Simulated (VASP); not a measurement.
# Lattice of Bi2S2O across functionals and dispersion corrections

How much does the cell of Bi2S2O depend on the functional? The levels: LDA, PBEsol, r2SCAN, r2SCAN + rVV10, SCAN, PBEsol + D3(BJ) and vdW-DF-cx. LASPH is on for some levels and off for others; the table marks which. The start is a computed cell from the Materials Project.

Program: VASP 6.6.1. Level of theory: LDA; plane waves and PAW (Bi_d, S, O), in the first sound run; inputs show where later runs differ. Results are calculated unless marked as measured.

## (1) The structure

Before any relaxation, the start is as follows. It takes space group P4/nmm (No. 129, tetragonal). The conventional cell has a = 3.954 Å, b = 3.954 Å, c = 14.051 Å, α = 90.00°, β = 90.00°, γ = 90.00°. Nearest to Bi lie 5 S at 2.52 to 2.82 Å. Nearest to Bi lie 4 O at 2.34 Å and 4 S at 3.12 Å. S has 4 Bi at 2.82 Å nearest. S has 5 Bi at 2.52 to 3.12 Å nearest. O has 4 Bi at 2.34 Å nearest. Farther neighbours and most contacts between anions are not listed.

## (2) Relaxation with LDA

The start need not lie at this functional's minimum. ISIF = 3 frees volume, shape and positions, and EDIFFG sets the threshold on forces and stress at which the search stops. LDA, the lowest rung, knows the local density alone.

Contents of INCAR:

```
SYSTEM = Bi2S2O
PREC = Accurate
ENCUT = 560
EDIFF = 1E-06
NELM = 100
ISMEAR = -1
SIGMA = 0.05
LREAL = .FALSE.
ALGO = Normal
GGA = CA
NBANDS = 59
LORBIT = 11
LWAVE = .FALSE.
LCHARG = .FALSE.
KPAR = 8
IBRION = 2
NSW = 60
ISIF = 3
EDIFFG = -0.01
```

Contents of POSCAR:

```
Bi2S2O
1.0
    3.9541013900      0.0000000000      0.0000000000
    0.0000000000      3.9541013900      0.0000000000
    0.0000000000      0.0000000000     14.0505795800
Bi S O
4 4 2
Direct
    0.0000000000      0.5000000000      0.8664958300
    0.5000000000      0.0000000000      0.1335041700
    0.5000000000      0.0000000000      0.5890931400
    0.0000000000      0.5000000000      0.4109068600
    0.5000000000      0.0000000000      0.8943134100
    0.0000000000      0.5000000000      0.1056865900
    0.0000000000      0.5000000000      0.6874875200
    0.5000000000      0.0000000000      0.3125124800
    0.0000000000      0.0000000000      0.5000000000
    0.5000000000      0.5000000000      0.5000000000
```

Contents of KPOINTS:

```
Automatic mesh
0
Gamma
7 7 2
0 0 0
```

Potentials, in the order of the species: Bi_d, S and O (PBE family, release 64).

Started as:

```console
> mpirun -np 8 vasp_std
```

Log:

```text
[banner, memory and clock lines left out]
running    8 mpi-ranks, on    1 nodes
 distrk:  each k-point on    1 cores,    8 groups
 distr:  one band on    1 cores,    1 groups

 POSCAR found type information on POSCAR BiS O
 POSCAR found :  3 types and      10 ions
|                                                                             |
|           W    W    AA    RRRRR   N    N  II  N    N   GGGG   !!!           |
|           W    W   A  A   R    R  NN   N  II  NN   N  G    G  !!!           |
|           W    W  A    A  R    R  N N  N  II  N N  N  G       !!!           |
|           W WW W  AAAAAA  RRRRR   N  N N  II  N  N N  G  GGG   !            |
|           WW  WW  A    A  R   R   N   NN  II  N   NN  G    G                |
|           W    W  A    A  R    R  N    N  II  N    N   GGGG   !!!           |
|                                                                             |
|     For optimal performance we recommend to set                             |
|       NCORE = 2 up to number-of-cores-per-socket                            |
|     NCORE specifies how many cores store one orbital (NPAR=cpu/NCORE).      |
|     This setting can greatly improve the performance of VASP for DFT.       |
|     The default, NCORE=1 might be grossly inefficient on modern             |
|     multi-core architectures or massively parallel machines. Do your        |
|     Unfortunately you need to use the default for GW and RPA                |
|     calculations (for HF NCORE is supported but not extensively tested      |
|     yet).                                                                   |
|                                                                             |

|                                                                             |
|               ----> ADVICE to this user running VASP <----                  |
|                                                                             |
|     You enforced a specific xc type in the INCAR file but a different       |
|     [... a line on the potential file left out ...]
|     I HOPE YOU KNOW WHAT YOU ARE DOING!                                     |
|                                                                             |

 LDA part: xc-table for (Slater(with rela. corr.)+CA(PZ))
 , standard interpolation
 POSCAR, INCAR and KPOINTS ok, starting setup
 FFT: planning ... GRIDC
 FFT: planning ... GRID_SOFT
 FFT: planning ... GRID
 WAVECAR not read
 entering main loop
       N       E                     dE             d eps       ncg     rms          rms(c)
DAV:   1     0.121513389558E+04    0.12151E+04   -0.47763E+04  2360   0.193E+03
DAV:   2     0.159915375810E+03   -0.10552E+04   -0.10179E+04  2360   0.527E+02
DAV:   3    -0.444922596706E+02   -0.20441E+03   -0.19293E+03  2857   0.226E+02
DAV:   4    -0.604053794800E+02   -0.15913E+02   -0.15528E+02  2792   0.606E+01
DAV:   5    -0.611920372288E+02   -0.78666E+00   -0.78325E+00  3122   0.136E+01    0.139E+01
DAV:   6    -0.557466247412E+02    0.54454E+01   -0.19703E+01  3616   0.325E+01    0.716E+00
DAV:   7    -0.556680072898E+02    0.78617E-01   -0.39072E+00  2674   0.829E+00    0.478E+00
DAV:   8    -0.556789674399E+02   -0.10960E-01   -0.13547E+00  2927   0.424E+00    0.182E+00
DAV:   9    -0.556317434981E+02    0.47224E-01   -0.16615E-01  3138   0.234E+00    0.428E-01
DAV:  10    -0.556340421966E+02   -0.22987E-02   -0.44490E-02  2703   0.971E-01    0.103E-01
DAV:  11    -0.556342372959E+02   -0.19510E-03   -0.29675E-03  3519   0.233E-01    0.632E-02
DAV:  12    -0.556342471578E+02   -0.98619E-05   -0.26161E-04  2871   0.740E-02    0.187E-02
DAV:  13    -0.556342508255E+02   -0.36677E-05   -0.29420E-05  2989   0.248E-02    0.116E-02
DAV:  14    -0.556342509662E+02   -0.14076E-06   -0.20798E-06  2151   0.630E-03
   1 F= -.55634251E+02 E0= -.55634249E+02  d E =-.556343E+02
 curvature:   0.00 expect dE= 0.000E+00 dE for cont linesearch  0.000E+00
 trial: gam= 0.00000 g(F)=  0.143E-02 g(S)=  0.267E+00 ort = 0.000E+00 (trialstep = 0.100E+01)
 search vector abs. value=  0.268E+00
 bond charge predicted
       N       E                     dE             d eps       ncg     rms          rms(c)
DAV:   1    -0.590844388210E+02   -0.34502E+01   -0.91486E+01  3250   0.795E+01    0.114E+01
DAV:   2    -0.561471086782E+02    0.29373E+01   -0.67758E+00  3280   0.235E+01    0.396E+00
DAV:   3    -0.556649851382E+02    0.48212E+00   -0.16339E+00  3354   0.130E+01    0.893E-01
DAV:   4    -0.556595066453E+02    0.54785E-02   -0.21023E-01  2977   0.289E+00    0.588E-01
DAV:   5    -0.556616402446E+02   -0.21336E-02   -0.19506E-02  3237   0.669E-01    0.332E-01
DAV:   6    -0.556623514042E+02   -0.71116E-03   -0.34204E-03  3160   0.394E-01    0.115E-01
DAV:   7    -0.556623859991E+02   -0.34595E-04   -0.10165E-03  3325   0.209E-01    0.429E-02
DAV:   8    -0.556623780176E+02    0.79815E-05   -0.10227E-04  2737   0.577E-02    0.212E-02
DAV:   9    -0.556623719466E+02    0.60710E-05   -0.15497E-05  3240   0.249E-02    0.700E-03
DAV:  10    -0.556623718831E+02    0.63448E-07   -0.42306E-06  2460   0.894E-03
   2 F= -.55662372E+02 E0= -.55662369E+02  d E =-.281209E-01
[... from here on, the cycles between the ionic steps are left out ...]
   3 F= -.55711472E+02 E0= -.55711469E+02  d E =-.772210E-01
   4 F= -.55725758E+02 E0= -.55725755E+02  d E =-.142862E-01
   5 F= -.55727411E+02 E0= -.55727408E+02  d E =-.159390E-01
   6 F= -.55732922E+02 E0= -.55732918E+02  d E =-.551088E-02
   7 F= -.55732924E+02 E0= -.55732920E+02  d E =-.551339E-02
   8 F= -.55734498E+02 E0= -.55734494E+02  d E =-.157368E-02
   9 F= -.55734586E+02 E0= -.55734581E+02  d E =-.166134E-02
  10 F= -.55734801E+02 E0= -.55734797E+02  d E =-.215759E-03
  11 F= -.55734863E+02 E0= -.55734859E+02  d E =-.277496E-03
  12 F= -.55734861E+02 E0= -.55734857E+02  d E =-.275312E-03
  13 F= -.55734862E+02 E0= -.55734858E+02  d E =-.276778E-03
  14 F= -.55734863E+02 E0= -.55734859E+02  d E =-.277395E-03
  15 F= -.55734981E+02 E0= -.55734977E+02  d E =-.118174E-03
  16 F= -.55735131E+02 E0= -.55735126E+02  d E =-.267775E-03
  17 F= -.55735205E+02 E0= -.55735200E+02  d E =-.741778E-04
  18 F= -.55735236E+02 E0= -.55735231E+02  d E =-.104889E-03
 curvature:  -1.46 expect dE=-0.718E-04 dE for cont linesearch -0.183E-06
 trial: gam= 0.36677 g(F)=  0.399E-04 g(S)=  0.916E-05 ort =-0.763E-05 (trialstep = 0.638E+00)
 search vector abs. value=  0.106E-03
 bond charge predicted
       N       E                     dE             d eps       ncg     rms          rms(c)
DAV:   1    -0.557352570646E+02   -0.20933E-04   -0.12393E-02  3186   0.467E-01    0.417E-02
DAV:   2    -0.557352642278E+02   -0.71632E-05   -0.52164E-04  3111   0.122E-01    0.185E-02
DAV:   3    -0.557352569505E+02    0.72773E-05   -0.55462E-05  3294   0.513E-02    0.660E-03
DAV:   4    -0.557352564720E+02    0.47847E-06   -0.68262E-06  2506   0.168E-02
  19 F= -.55735256E+02 E0= -.55735252E+02  d E =-.207720E-04
 trial-energy change:   -0.000021  1 .order   -0.000022   -0.000030   -0.000014
 step:   1.1782(harm=  1.1782)  dis= 0.00158  next Energy=   -55.735263 (dE=-0.272E-04)
 reached required accuracy - stopping structural energy minimisation
```

Wall time 8.4 min (8 MPI ranks of AMD EPYC 7R43, shared host); peak memory 3.5 GiB; 67 min of CPU time.

Lines that name or quote the potential files are left out of all logs, and their timing lines are given in words.

From OUTCAR (step 2):

```text
ion  position               nearest neighbor table
   1  0.000  0.500  0.866-   7 2.52   5 2.82   5 2.82   5 2.82   5 2.82
   2  0.500  0.000  0.134-   8 2.52   6 2.82   6 2.82   6 2.82   6 2.82
   3  0.500  0.000  0.589-   9 2.34  10 2.34  10 2.34   9 2.34   7 3.12   7 3.12   7 3.12   7 3.12
                             4 3.75   4 3.75   4 3.75   4 3.75
   4  0.000  0.500  0.411-   9 2.34  10 2.34   9 2.34  10 2.34   8 3.12   8 3.12   8 3.12   8 3.12
                             3 3.75   3 3.75   3 3.75   3 3.75
   5  0.500  0.000  0.894-   1 2.82   1 2.82   1 2.82   1 2.82
   6  0.000  0.500  0.106-   2 2.82   2 2.82   2 2.82   2 2.82
   7  0.000  0.500  0.687-   1 2.52   3 3.12   3 3.12   3 3.12   3 3.12
   8  0.500  0.000  0.313-   2 2.52   4 3.12   4 3.12   4 3.12   4 3.12
   9  0.000  0.000  0.500-   3 2.34   4 2.34   4 2.34   3 2.34
  10  0.500  0.500  0.500-   3 2.34   4 2.34   3 2.34   4 2.34

  LATTYP: Found a simple tetragonal cell.
 ALAT       =     3.9541013900
 C/A-ratio  =     3.5534191449

 Subroutine GETGRP returns: Found 16 space group operations
 (whereof  8 operations were pure point group operations)

The static configuration has the point symmetry D_2d.
 The point group associated with its full space group is D_4h.

 Found     20 irreducible k-points:

   k-points           NKPTS =     20   k-points in BZ     NKDIM =     20   number of bands    NBANDS=     59

   dimension x,y,z NGX =    32 NGY =   32 NGZ =  108
   dimension x,y,z NGXF=    64 NGYF=   64 NGZF=  216

   ENCUT  =  560.0 eV  41.16 Ry    6.42 a.u.   7.63  7.63 27.11*2*pi/ulx,y,z

   NELECT =      96.0000    total number of electrons

 k-points in reciprocal lattice and weights: Automatic mesh
   0.00000000  0.00000000  0.00000000       0.010
   0.14285714  0.00000000  0.00000000       0.041
   0.28571429  0.00000000  0.00000000       0.041
   0.42857143  0.00000000  0.00000000       0.041
   0.14285714  0.14285714  0.00000000       0.041
   0.28571429  0.14285714  0.00000000       0.082
   0.42857143  0.14285714  0.00000000       0.082
   0.28571429  0.28571429  0.00000000       0.041
   0.42857143  0.28571429  0.00000000       0.082
[...]
0.42857143  0.28571429  0.50000000       0.082
   0.42857143  0.42857143  0.50000000       0.041

 average (electrostatic) potential at core
       1-104.6141       2-104.6141       3-104.1719       4-104.1719       5 -84.8793
       6 -84.8793       7 -84.2331       8 -84.2331       9 -68.3126      10 -68.3126

 E-fermi :   6.4979

 k-point     1 :       0.0000    0.0000    0.0000
  band No.  band energies     occupation
    ...
     44       4.7266      2.00000
     45       4.8982      2.00000
     46       5.1175      2.00000
     47       5.1486      2.00000
     48       5.1486      2.00000
     49       7.4415      0.00000
     50       8.2258      0.00000
     51       9.8722      0.00000
     52       9.9778      0.00000
     53      10.1282      0.00000
    ...

 k-point     2 :       0.1429    0.0000    0.0000
  band No.  band energies     occupation
    ...
     44       4.8063      2.00000
     45       4.8994      2.00000
     46       5.1443      2.00000
     47       5.1933      2.00000
     48       5.2330      2.00000
     49       8.1320      0.00000
     50       8.6051      0.00000
     51       9.4945      0.00000
     52       9.6709      0.00000
     53       9.8203      0.00000
    ...

 k-point     3 :       0.2857    0.0000    0.0000
  band No.  band energies     occupation
    ...
     44       4.9999      2.00000
     45       5.0090      2.00000
     46       5.2778      2.00000
     47       5.3972      2.00000
     48       5.4654      2.00000
     49       8.1701      0.00000
     50       8.4203      0.00000
     51       8.5833      0.00000
     52       8.9011      0.00000
     53       8.9189      0.00000
    ...

  Total        0.0082377      0.0082377      0.0196950      0.0000000      0.0000000      0.0000000
  in kB        0.0629497      0.0629497      0.1505020      0.0000000      0.0000000      0.0000000
  external PRESSURE =       0.0921338 kB  Pullay stress =       0.0000000 kB

  energy-cutoff  :      560.00
  volume of cell :      209.66
      direct lattice vectors                 reciprocal lattice vectors
     3.911076611  0.000000000  0.000000000     0.255684074 -0.000000000  0.000000000
    -0.000000000  3.911076611  0.000000000     0.000000000  0.255684074  0.000000000
    -0.000000000 -0.000000000 13.706681333     0.000000000 -0.000000000  0.072957120

 POSITION                                       TOTAL-FORCE (eV/Angst)
 -----------------------------------------------------------------------------------
     -0.00000      1.95554     11.90693        -0.000000     -0.000000      0.007967
      1.95554     -0.00000      1.79975         0.000000      0.000000     -0.007967
      1.95554     -0.00000      8.10808         0.000000      0.000000     -0.005873
     -0.00000      1.95554      5.59860        -0.000000     -0.000000      0.005873
      1.95554     -0.00000     12.26454        -0.000000     -0.000000      0.000783
     -0.00000      1.95554      1.44214         0.000000      0.000000     -0.000783
     -0.00000      1.95554      9.40512         0.000000      0.000000     -0.006510
      1.95554     -0.00000      4.30156        -0.000000     -0.000000      0.006510
     -0.00000     -0.00000      6.85334         0.000000     -0.000000      0.000000
      1.95554      1.95554      6.85334         0.000000      0.000000      0.000000
 -----------------------------------------------------------------------------------
    total drift:                                0.000000      0.000000      0.000000

  FREE ENERGIE OF THE ION-ELECTRON SYSTEM (eV)
  ---------------------------------------------------
  free  energy   TOTEN  =       -55.7352564720 eV

  energy  without entropy=      -55.7352470595  energy(sigma->0) =      -55.73525177

 reached required accuracy - stopping structural energy minimisation

 total charge
# of ion       s       p       d       tot
------------------------------------------
    1        1.608   1.097   9.992  12.697
    2        1.608   1.097   9.992  12.697
    3        1.632   0.891  10.025  12.549
    4        1.632   0.891  10.025  12.549
    5        1.350   2.311   0.000   3.661
    6        1.350   2.311   0.000   3.661
    7        1.342   2.331   0.000   3.673
    8        1.342   2.331   0.000   3.673
    9        1.563   3.387   0.000   4.950
   10        1.563   3.387   0.000   4.950
--------------------------------------------------
tot         14.992  20.036  40.034  75.062

[... 3 further parts left out ...]
```

CONTCAR:

```
Bi2S2O
   1.00000000000000
     3.9110766107550399    0.0000000000000000    0.0000000000000000
    -0.0000000000000000    3.9110766107550399    0.0000000000000000
    -0.0000000000000000   -0.0000000000000000   13.7066813333256494
  Bi              S               O
     4     4     2
Direct
     0.0000000000000000    0.5000000000000000    0.8686955663800937
     0.5000000000000000    0.0000000000000000    0.1313044336199063
     0.5000000000000000    0.0000000000000000    0.5915424399865536
     0.0000000000000000    0.5000000000000000    0.4084575600134465
     0.5000000000000000    0.0000000000000000    0.8947858556650155
     0.0000000000000000    0.5000000000000000    0.1052141443349846
     0.0000000000000000    0.5000000000000000    0.6861705064894110
     0.5000000000000000    0.0000000000000000    0.3138294935105888
     0.0000000000000000    0.0000000000000000    0.5000000000000000
     0.5000000000000000    0.5000000000000000    0.5000000000000000
```

The gap is read on the k-mesh alone, so it is an upper bound where the band edges lie off the mesh. The PAW data sets were made with PBE, though LDA sets exist; this is a small mismatch. The run keeps the 16 symmetry operations of its start, so it cannot find a distortion of lower symmetry.

Step by step:

| step | energy less that of the first step (eV) | largest force (eV/Å) | pressure (GPa) | volume (Å³) |
| --- | --- | --- | --- | --- |
| 1 | 0.0000 | 0.1197 | -3.12 | 219.68 |
| 2 | -0.0281 | 0.7489 | 2.85 | 206.35 |
| 3 | -0.0772 | 0.3989 | 0.00 | 212.10 |
| 4 | -0.0915 | 0.1311 | -0.06 | 211.13 |
| 5 | -0.0932 | 0.0648 | -0.10 | 210.59 |
| 6 | -0.0987 | 0.0938 | 0.12 | 209.62 |
| 7 | -0.0987 | 0.0996 | 0.13 | 209.58 |
| 8 | -0.1002 | 0.0509 | -0.07 | 209.96 |
| 9 | -0.1003 | 0.0361 | -0.14 | 210.08 |
| 10 | -0.1005 | 0.0433 | 0.05 | 209.61 |
| 11 | -0.1006 | 0.0220 | 0.04 | 209.75 |
| 12 | -0.1006 | 0.0239 | 0.01 | 209.79 |
| 13 | -0.1006 | 0.0218 | 0.00 | 209.77 |
| 14 | -0.1006 | 0.0222 | 0.00 | 209.76 |
| 15 | -0.1007 | 0.0230 | 0.01 | 209.73 |
| 16 | -0.1009 | 0.0250 | 0.01 | 209.62 |
| 17 | -0.1010 | 0.0119 | 0.02 | 209.62 |
| 18 | -0.1010 | 0.0156 | 0.02 | 209.62 |
| 19 | -0.1010 | 0.0080 | 0.01 | 209.66 |

| conventional cell, symmetrised | before | after | change |
| --- | --- | --- | --- |
| a (Å) | 3.954 | 3.911 | -1.1 % |
| b (Å) | 3.954 | 3.911 | -1.1 % |
| c (Å) | 14.051 | 13.707 | -2.4 % |
| volume (Å³/atom) | 21.97 | 20.97 | -4.6 % |

The atoms that moved most (Å, as changes of fractional coordinates times the final cell):

| atom | dx | dy | dz | length |
| --- | --- | --- | --- | --- |
| Bi4 | 0.000 | 0.000 | -0.034 | 0.034 |
| Bi3 | 0.000 | 0.000 | 0.034 | 0.034 |
| Bi2 | 0.000 | 0.000 | -0.030 | 0.030 |
| Bi1 | 0.000 | 0.000 | 0.030 | 0.030 |
| S7 | 0.000 | 0.000 | -0.018 | 0.018 |
| S8 | 0.000 | 0.000 | 0.018 | 0.018 |
| S5 | 0.000 | 0.000 | 0.006 | 0.006 |
| S6 | 0.000 | 0.000 | -0.006 | 0.006 |

The relaxed structure:

```
Bi S O
1.0
     3.91108    0.00000    0.00000
     0.00000    3.91108    0.00000
     0.00000    0.00000   13.70668
Bi S O
4 4 2
Direct
  0.00000 0.50000 0.86870
  0.50000 0.00000 0.13130
  0.50000 0.00000 0.59154
  0.00000 0.50000 0.40846
  0.50000 0.00000 0.89479
  0.00000 0.50000 0.10521
  0.00000 0.50000 0.68617
  0.50000 0.00000 0.31383
  0.00000 0.00000 0.50000
  0.50000 0.50000 0.50000
```

Numbers from this step:

```
electrons                       : 96
bands                           : 59
irreducible k-points            : 20
symmetry operations             : 16
free energy (TOTEN)             : -55.7353 eV
Fermi energy                    : 6.498 eV
pressure                        : 0.009213 GPa
metallic                        : no
valence top at k                : 0.4286, 0, 0
conduction bottom at k          : 0.4286, 0, 0
least direct gap at k           : 0.4286, 0, 0
SCF cycles over all ionic steps : 118
gap on the k-mesh               : 0.9698 eV
least direct gap on the k-mesh  : 0.9698 eV
```

It ends with a largest force of 0.008 eV/Å and a pressure of 0.01 GPa. The conventional cell has a = 3.911 and c = 13.707 Å.

(Continued in part 2 of 3.)

[Lines on the potential files, build, host, timing and source positions are cut from VASP's logs without a mark.]

[Logs are printed without paths, hosts, clocks, repeated set-up lines and the standing remarks that a program may print on its own settings, such as how far it seeks lower states.]

[Hosts, paths, dates, database ids (printed as entryN), source tags and the programs' standing remarks are cut or masked in the printed files.]

[A measured line is paired with the nearest computed mode of its activity, which favours agreement.]

[In band tables of VASP the shares of atoms and orbitals are scaled to a sum of 1 inside the atoms' spheres.]
